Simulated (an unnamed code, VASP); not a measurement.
## YIn in VASP and in the unnamed code

```
Y In
1.0
     3.54939    0.00000    0.00000
     0.00000    3.54939    0.00000
     0.00000    0.00000    4.68767
Y In
1 1
Cartesian
  1.7747 1.7747 2.3438
  0.0000 0.0000 0.0000
```

Alike in both runs: task single point; functional PBEsol; k mesh 14 × 14 × 14; occupations gaussian, width 0.15 eV; no spin polarisation.

```csv
,VASP,unnamed code
version,VASP 6.6.1,unnamed code
potentials or method,"VASP PAW PBE potentials, release 64 (Y_sv, In_d), cutoff 520 eV","scalar-relativistic, plane waves, PAW"
valence electrons in the cell,24,24
```

```tsv
	VASP	unnamed code	unnamed code less VASP
gap on the k mesh at the Fermi level (eV)	none	none	-
pressure (GPa)	-7.1	-7.1	+0.05
traceless stress, the component that is largest in VASP (GPa)	-1.44	-1.44	-0.003
```

VASP's potentials were made for PBE, not for PBEsol. A gap of «none» marks a metal or a gap that the smearing closes.

Run times:

|  | VASP | unnamed code |
| --- | --- | --- |
| wall time | not given | 6.2 s |
| run on | 1 core | 1 thread |
| processor | Intel Xeon 6975P-C | Intel Xeon 6975P-C (Granite Rapids) |
| launch command | `mpirun -np 1 vasp_std > vasp.out` | `dft run input.yaml --threads 1 --pin off --max-ram 2048MiB --backend cpu --events-out ev --progress --plain --runs-dir out` |

Each time is that of a single run on a shared host, so it is rough. A run may also have computed things that aren't shown. The unnamed code was a development build.
